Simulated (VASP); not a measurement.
A run of VASP 6.6.1:

Contents of INCAR:

```
SYSTEM = CrN
PREC = Accurate
ENCUT = 520
EDIFF = 1E-6
ISMEAR = 0
SIGMA = 0.02
LREAL = .FALSE.
LASPH = .TRUE.
NELM = 120
ALGO = Fast
ISIF = 2
LWAVE = .FALSE.
LCHARG = .FALSE.
ISPIN = 2
MAGMOM = 3 0
LORBIT = 11
LMAXMIX = 4
GGA = PE
```

Contents of KPOINTS:

```
regular mesh
0
G
  10 10 10
  0 0 0
```

Contents of POSCAR:

```
CrN
1.0
    0.0000000000      2.1998582200      2.1998582200
    2.1998582200      0.0000000000      2.1998582200
    2.1998582200      2.1998582200      0.0000000000
Cr N
1 1
Direct
    0.7500000000      0.7500000000      0.7500000000
    0.0000000000      0.0000000000      0.0000000000
```

Potentials or basis: VASP PAW PBE potentials, release 64 (Cr_pv, N).

Launch:

```console
$ cat potpaw_PBE.64/Cr_pv/POTCAR potpaw_PBE.64/N/POTCAR > POTCAR
$ mpirun -np 1 vasp_std > vasp.out
```

Hardware: 1 thread of Intel(R) Xeon(R) Platinum 8559C (Emerald Rapids), with other jobs on the host.

**Question.** Estimate the wall time of this run.

**Answer.** It took 16 s on 1 thread of Intel(R) Xeon(R) Platinum 8559C (Emerald Rapids), on a shared host, peak memory 0.15 GiB. Counts: scf iterations 16, k points 47.
